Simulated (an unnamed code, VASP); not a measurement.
**Sn in two plane-wave programs**

Wanted: the spread between two codes on one cell, functional and k mesh. The structure shown is the end of the unnamed-code relaxation below.

Main program and level: unnamed code; plane waves, with VASP 6.6.1 beside it; r2SCAN.

## (1) The starting structure

Symmetry: I4_1/amd, No. 141, tetragonal system. The conventional cell has a = 4.603 Å, b = 4.603 Å, c = 6.765 Å, α = 90.00°, β = 90.00°, γ = 90.00°. Nearest to Sn lie 4 Sn at 2.86 Å. That group holds within 0.01 Å; judged at 0.001 Å it is C2/m (No. 12).

## (2) the unnamed code: relaxation, r2SCAN

The unnamed code runs on its PAW soft_1 files.

This run makes the geometry at which the two programs are then compared.

File input.yaml:

```yaml
crystal:
  lattice:
    - [0.0, 3.264084377, 3.3824519262]
    - [3.264084377, 0.0, 3.3824519262]
    - [3.264084377, 3.264084377, 0.0]
  atoms:
    - { symbol: Sn, position: [0.4999562606, 0.4999562606, 0.4999866137] }
    - { symbol: Sn, position: [0.7500437394, 0.7500437394, 0.7500133863] }
  conventional_axes: [[-1, 1, 1], [1, -1, 1], [1, 1, -1]]
kpoints:
  mp_grid: { grid: [12, 12, 12], shift: [0.5, 0.5, 0.5] }
hamiltonian:
  xc: r2scan
  pseudopotentials: { kind: paw, paw: { folder: soft_1 } }
scf:
  occupations: { method: gaussian, width: 0.015 }
output:
  forces: true
  stress: true
  eigenvalues: true
relax:
  adjacent_minimum: "off"
  f_tol: 0.001
  max_steps: 60
  cell: { stress_tol: 0.01, fix: [c, angles] }
```

Started as:

```sh
$ dft run input.yaml --threads 4 --pin off --max-ram 10240MiB --backend cpu --events-out ev --progress --plain --runs-dir out
```

Numbers of over 12 decimals in the logs are rounded to 6 here.

What it wrote:

```text
Engine: dft, x86_64-unknown-linux-gnu
Pseudopotentials: kind: paw
Pseudopotential: Sn, paw, valence charge 14, recommended cutoff 500 eV (meta_gga), soft_1/Sn.paw
Functional definition: r2SCAN
  parameter k0 = 0.174
  parameter k1 = 0.065
  parameter a1 = 4.9479
  exchange = r2scan_x(k0 = k0, k1 = k1, a1 = a1)
  correlation = r2scan_c
Crystal: 2 atoms, lattice volume = 72.075 Å³
Basis set: ecut = 500 eV, 1849 PW (Γ), exchange–correlation on 144×144×144 points (64 copies of the dense FFT grid, shifted against one another)
Bands: 18, of which v1, the nominal top of the filled ones, is band 14 counted from 1 (13 counted from 0)
Symmetry: 4 space group operations
Space group: C2/m (ITA 12), of the structure as read, at distance tolerance 4.2e-5 Å
k-points: 468 of 1728
Non-local potential: Sn, projectors of the file, l = 0: 2, l = 1: 2, l = 2: 2, l = 3: 1
PAW form: soft (Blöchl's): semilocal exchange-correlation on the pseudo side does not see the compensation charge
PAW frozen core: Sn, regenerated for the run's functional (the file was generated under x = pbe(κ = 0.804, μ = 0.219515), c = pbe(β = 0.066725))
PAW one-centre angular grid: Sn, 590 points (default); XC on 160 Gauss nodes
Initial density: superposition of atomic densities (chi_scale 0.1, normalization cell)
Initial wavefunctions: pseudopotential atomic-orbital guess
Functional: x = r2scan, c = r2scan; τ floored in thin density (d = 2e-4 eV/Å³)
iter 1 solved again at ethr=1.10e-3 eV; its pass at ethr=3.10e-3 eV (dr2=3.08e-1 eV) is discarded
SCF iter   1: F=—  HF=-12077.328663 eV  |F-HF|=—  |Δ(HF+E_count)|=         —  Δρ=2.08e-2  dr2=3.10e-1  dr2_τ=3.60e-3  ethr=1.10e-3  ⟨swp⟩=1.0  Hψ=58484  notcnv=0
preconditioner: auto → none  [insulator: Δε(μ)=0.057 eV  Ē_g=20.727 eV  σ=0.015 eV  W_gap=0.99  n_scr=14 (ndim 8)  ℏωp=23.1 eV  f_vac=0.012  D(μ)=0.01/eV (n_scr^D=0)  ε∞_Penn≈2.2]
SCF iter   2: F=—  HF=-12077.383511 eV  |F-HF|=—  |Δ(HF+E_count)|=   5.48e-2  Δρ=1.08e-2  dr2=7.13e-2  dr2_τ=7.60e-4  ethr=1.10e-3  ⟨swp⟩=2.0  Hψ=10294  notcnv=0
SCF iter   3: F=—  HF=-12077.400408 eV  |F-HF|=—  |Δ(HF+E_count)|=   1.69e-2  Δρ=7.58e-4  dr2=1.40e-4  dr2_τ=1.28e-5  ethr=2.55e-4  ⟨swp⟩=3.0  Hψ=16768  notcnv=0
SCF iter   4: F=—  HF=-12077.400561 eV  |F-HF|=—  |Δ(HF+E_count)|=   1.53e-4  Δρ=1.19e-4  dr2=5.24e-6  dr2_τ=7.86e-8  ethr=4.98e-7  ⟨swp⟩=3.0  Hψ=15481  notcnv=0
SCF iter   5: F=—  HF=-12077.400565 eV  |F-HF|=—  |Δ(HF+E_count)|=   3.98e-6  Δρ=3.70e-5  dr2=9.02e-7  dr2_τ=1.42e-8  ethr=1.87e-8  ⟨swp⟩=2.0  Hψ=14976  notcnv=0
SCF iter   6: F=-12077.400564 eV  HF=-12077.400564 eV  |F-HF|=5.61e-9  |Δ(HF+E_count)|=   5.37e-7  Δρ=3.33e-6  dr2=3.81e-9  dr2_τ=1.06e-10  ethr=3.57e-10  ⟨swp⟩=5.4  Hψ=46259  notcnv=0
SCF 1 converged in 6 iterations: F = -12077.400564 eV  dr2 = 3.81e-9
  greatest PAW one-centre occupation: 0.989 electrons in one spin orbital (limit 2), on the Sn atom at site 1 (counted from 0), in its partial waves of l = 2
relax step   1: F+E_penalty+E_count = -12077.40056439 eV  Δ(F+E_penalty+E_count) = +0.000e0 eV  max|allowed force component| = 2.464e-3 eV/Å  Δτ_max = 0.0000 Å  P = -0.714 GPa  Ω = 72.075 Å³  fix = [c, alpha, beta, gamma]  reactions: c -1.604 GPa; alpha +0.021, beta +0.021, gamma +0.018 GPa/rad  (6 SCF iters, dr2 threshold 1.00e-7 eV, accepted)
[...]
relax step   2: F+E_penalty+E_count = -12077.40087587 eV  Δ(F+E_penalty+E_count) = -3.115e-4 eV  max|allowed force component| = 4.042e-3 eV/Å  Δτ_max = 0.0007 Å  P = -0.399 GPa  Ω = 71.507 Å³  energy of the carried Pulay correction = +1.229e-5 eV  fix = [c, alpha, beta, gamma]  reactions: c -1.399 GPa; alpha +0.036, beta +0.036, gamma +0.004 GPa/rad  (4 SCF iters, dr2 threshold 1.81e-7 eV, accepted)
[...]
relax step   3: F+E_penalty+E_count = -12077.40092399 eV  Δ(F+E_penalty+E_count) = -4.812e-5 eV  max|allowed force component| = 1.134e-3 eV/Å  Δτ_max = 0.0006 Å  P = -0.485 GPa  Ω = 71.661 Å³  energy of the carried Pulay correction = +8.954e-6 eV  fix = [c, alpha, beta, gamma]  reactions: c -1.456 GPa; alpha +0.023, beta +0.023, gamma +0.014 GPa/rad  (4 SCF iters, dr2 threshold 2.58e-8 eV, accepted)
[...]
relax step   4: F+E_penalty+E_count = -12077.40092417 eV  Δ(F+E_penalty+E_count) = -1.767e-7 eV  max|allowed force component| = 4.091e-4 eV/Å  Δτ_max = 0.0002 Å  P = -0.486 GPa  Ω = 71.662 Å³  energy of the carried Pulay correction = +8.935e-6 eV  fix = [c, alpha, beta, gamma]  reactions: c -1.456 GPa; alpha +0.027, beta +0.027, gamma +0.012 GPa/rad  (6 SCF iters, dr2 threshold 8.04e-11 eV, accepted)
[...]
relax step   5: F+E_penalty+E_count = -12077.40091526 eV  Δ(F+E_penalty+E_count) = +8.913e-6 eV  max|allowed force component| = 4.092e-4 eV/Å  Δτ_max = 0.0000 Å  P = -0.486 GPa  Ω = 71.662 Å³  fix = [c, alpha, beta, gamma]  reactions: c -1.456 GPa; alpha +0.027, beta +0.027, gamma +0.012 GPa/rad  stress off target by 6.91e-4 GPa on what of the cell is left free  SCF on the basis re-selected at this cell (its energy is not comparable with the rows above)  (6 SCF iters)
basis re-selected at this cell: Δ(F+E_penalty+E_count) = +8.913e-6 eV, ΔP = +0.000 GPa vs the last step (what re-selecting the basis moved, of the pressure what is left beyond the Pulay correction that the steps carried, after the strain that the cell walked since its last selection, with what the two solves' SCF thresholds leave and, on support functions, any second-order correction that the steps lacked; it is no m [...]
SCF converged after 6 iterations
Free energy (F): -12077.400915 eV
Harris-Foulkes:  -12077.400915 eV  (|F-HF|=0.00e0)
Internal energy: -12077.400907 eV  (E = F + TS)
E sigma→0 (E₀):  -12077.400911 eV
Entropy (-TS):   -0.000008 eV (-0.004 meV/atom)
Fermi energy:    7.266095 eV
--- Per-component energies (eV) ---
  E_band       = -279.493215
  E_kinetic    = 333.750382
  E_local      = -2675.691600  (includes V_loc(G=0)·N_el)
  E_nonlocal   = 289.033941
  E_hartree    = 1300.043611
  E_xc         = -229.076775
  E_vxc        = -168.356037  (∫ρ·V_xc dr)
  E_paw        = -8790.605109  (= ΣΔE_a)
  E_vpaw       = -669.397063  (= ΣTr[D̂ρ^β])
  E_aug_tail   = 0.000194  (compensation charges beyond the density's cutoff)
  E_vtau       = 11.079771  (kinetic-family band-sum trace: ∫τ·v_τ [+ j·A + Jᵃ·Aᵃ] dr)
  E_ewald      = -2306.326194
  E_core_change = 1.470642  (= ΣΔE_core)
  E_smearing   = -0.000008  (= −TS)
  E_closure    = -0.000000  (closes the sum)
  Σ components = -12077.400915   (vs F -12077.400915, Δ=0.00e0)
--- Forces (eV/Å), atoms counted from 1 ---
  atom   1  Sn     0.00040922     0.00040922    -0.00024146
  atom   2  Sn    -0.00040922    -0.00040922     0.00024146
  max |Σ_I F_I| component: 0.00e0 eV/Å
--- Stress (GPa, compression-positive) ---
       -0.000691      -0.011857      -0.027073
       -0.011857      -0.000691      -0.027073
       -0.027073      -0.027073      -1.456230
  P = ⅓ Tr σ = -0.4859 GPa (-4.859 kbar)
--- Band table (eV; the first three rows and the last of 468) ---
  k-point 0: bands = [... 10 lower, -3.5671, 6.1686, 7.0723, 7.2801, 7.4830, 9.4364, 9.4388, 9.6211]
  k-point 1: bands = [... 10 lower, -3.4752, 5.3107, 6.6721, 7.2179, 7.9284, 9.5373, 9.5599, 10.1921]
  k-point 2: bands = [... 10 lower, -3.2520, 4.0713, 6.3255, 6.9572, 7.9453, 9.9005, 10.0494, 11.0297]
  k-point 467: bands = [... 10 lower, -1.9081, 0.8156, 5.4438, 5.8942, 7.8474, 10.5211, 10.7512, 13.4372]
--- Relaxed structure (4 steps of the walk, 4 accepted, 1 SCFs on fresh bases) ---
  F+E_penalty+E_count = -12077.40091526 eV   max|allowed force component| = 4.092e-4 eV/Å   (the final SCF, on the basis selected at the relaxed cell)
  cell:  # Å, volume = 71.6618 Å³
    - [0, 3.254717, 3.3824519262]
    - [3.254717, 0, 3.3824519262]
    - [3.254717, 3.254717, 0]
  atoms:
    - { symbol: Sn, position: [0.499983, 0.499983, 0.499907] }
    - { symbol: Sn, position: [0.750017, 0.750017, 0.750093] }
```

The job ended after 65 s (4 threads of AMD EPYC 7B13 (Zen 3), shared host; peak memory 1.1 GiB).

(Part 1 of 3 ends here.)

[Lines on the potential files, build, host, timing and source positions are cut from VASP's logs without a mark.]

[Logs are printed without paths, hosts, clocks, repeated set-up lines and the standing remarks that a program may print on its own settings, such as how far it seeks lower states.]

[Hosts, paths, dates, database ids (printed as entryN), source tags and the programs' standing remarks are cut or masked in the printed files.]

[VASP runs that did not converge can be left out without a line of their own.]
